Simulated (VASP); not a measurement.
YCuF5: single point with PBE

YCuF5:

```
Y Cu F
1.0
    -2.11615    3.47550    4.03327
     2.11615   -3.47550    4.03327
     2.11615    3.47550   -4.03327
Y Cu F
1 1 5
Direct
  0.50486 0.50582 0.00272
  0.99872 0.01205 0.99794
  0.49190 0.99132 0.49282
  0.78406 0.77139 0.00490
  0.22822 0.21313 0.98652
  0.19287 0.51042 0.69786
  0.81105 0.50652 0.31686
```

The cell comes from a database or a generator and needn't be the stable form of this composition.

The cell isn't the ideal one: atoms moved at random, drawn with an rms of 0.05 Å.

```yaml
Program: VASP 6.6.1
Task: single point
Functional: PBE
Potentials_or_basis: VASP PAW PBE potentials, release 64 (Y_sv, Cu, F)
Cutoff: 520 eV
k_mesh: 7 × 7 × 7
Occupations: fermi-dirac, width 0.05 eV
Spin: no spin polarisation
```

```json
{
 "Pressure": "0.1 GPa",
 "Largest force": "1.157 eV/Å",
 "Band gap on the k mesh": "none (metal or under the smearing width)"
}
```

Forces on the atoms (eV/Å):
```
Y   -0.347 -0.262 -0.044
Cu  -0.098  0.243 -1.127
F    0.384  0.053 -0.002
F    0.084 -0.136  0.531
F    0.103 -0.061  0.577
F   -0.061 -0.216  0.051
F   -0.065  0.379  0.014
```

Stress tensor (GPa, compression positive):
```
-0.47  0.05 -0.10
 0.05  0.61  0.05
-0.10  0.05  0.02
```

Levels at points of the mesh, in eV from the Fermi level:
```csv
k point,band 27,band 28,band 29,band 30,band 31,band 32
"(0.00, 0.00, 0.00)",-0.56,-0.34,-0.19,4.65,6.76,6.90
```

Run time: 14 min on 1 thread of Intel(R) Xeon(R) Platinum 8488C (Sapphire Rapids), on a shared host, peak memory 0.86 GiB.

Caveat: an odd number of electrons without spin polarisation forces a metal; a magnetic or distorted state may lie lower; the run has no spin polarisation; semilocal functionals often make such compounds metallic where correlation or magnetic order opens a gap, which also shifts bond lengths.
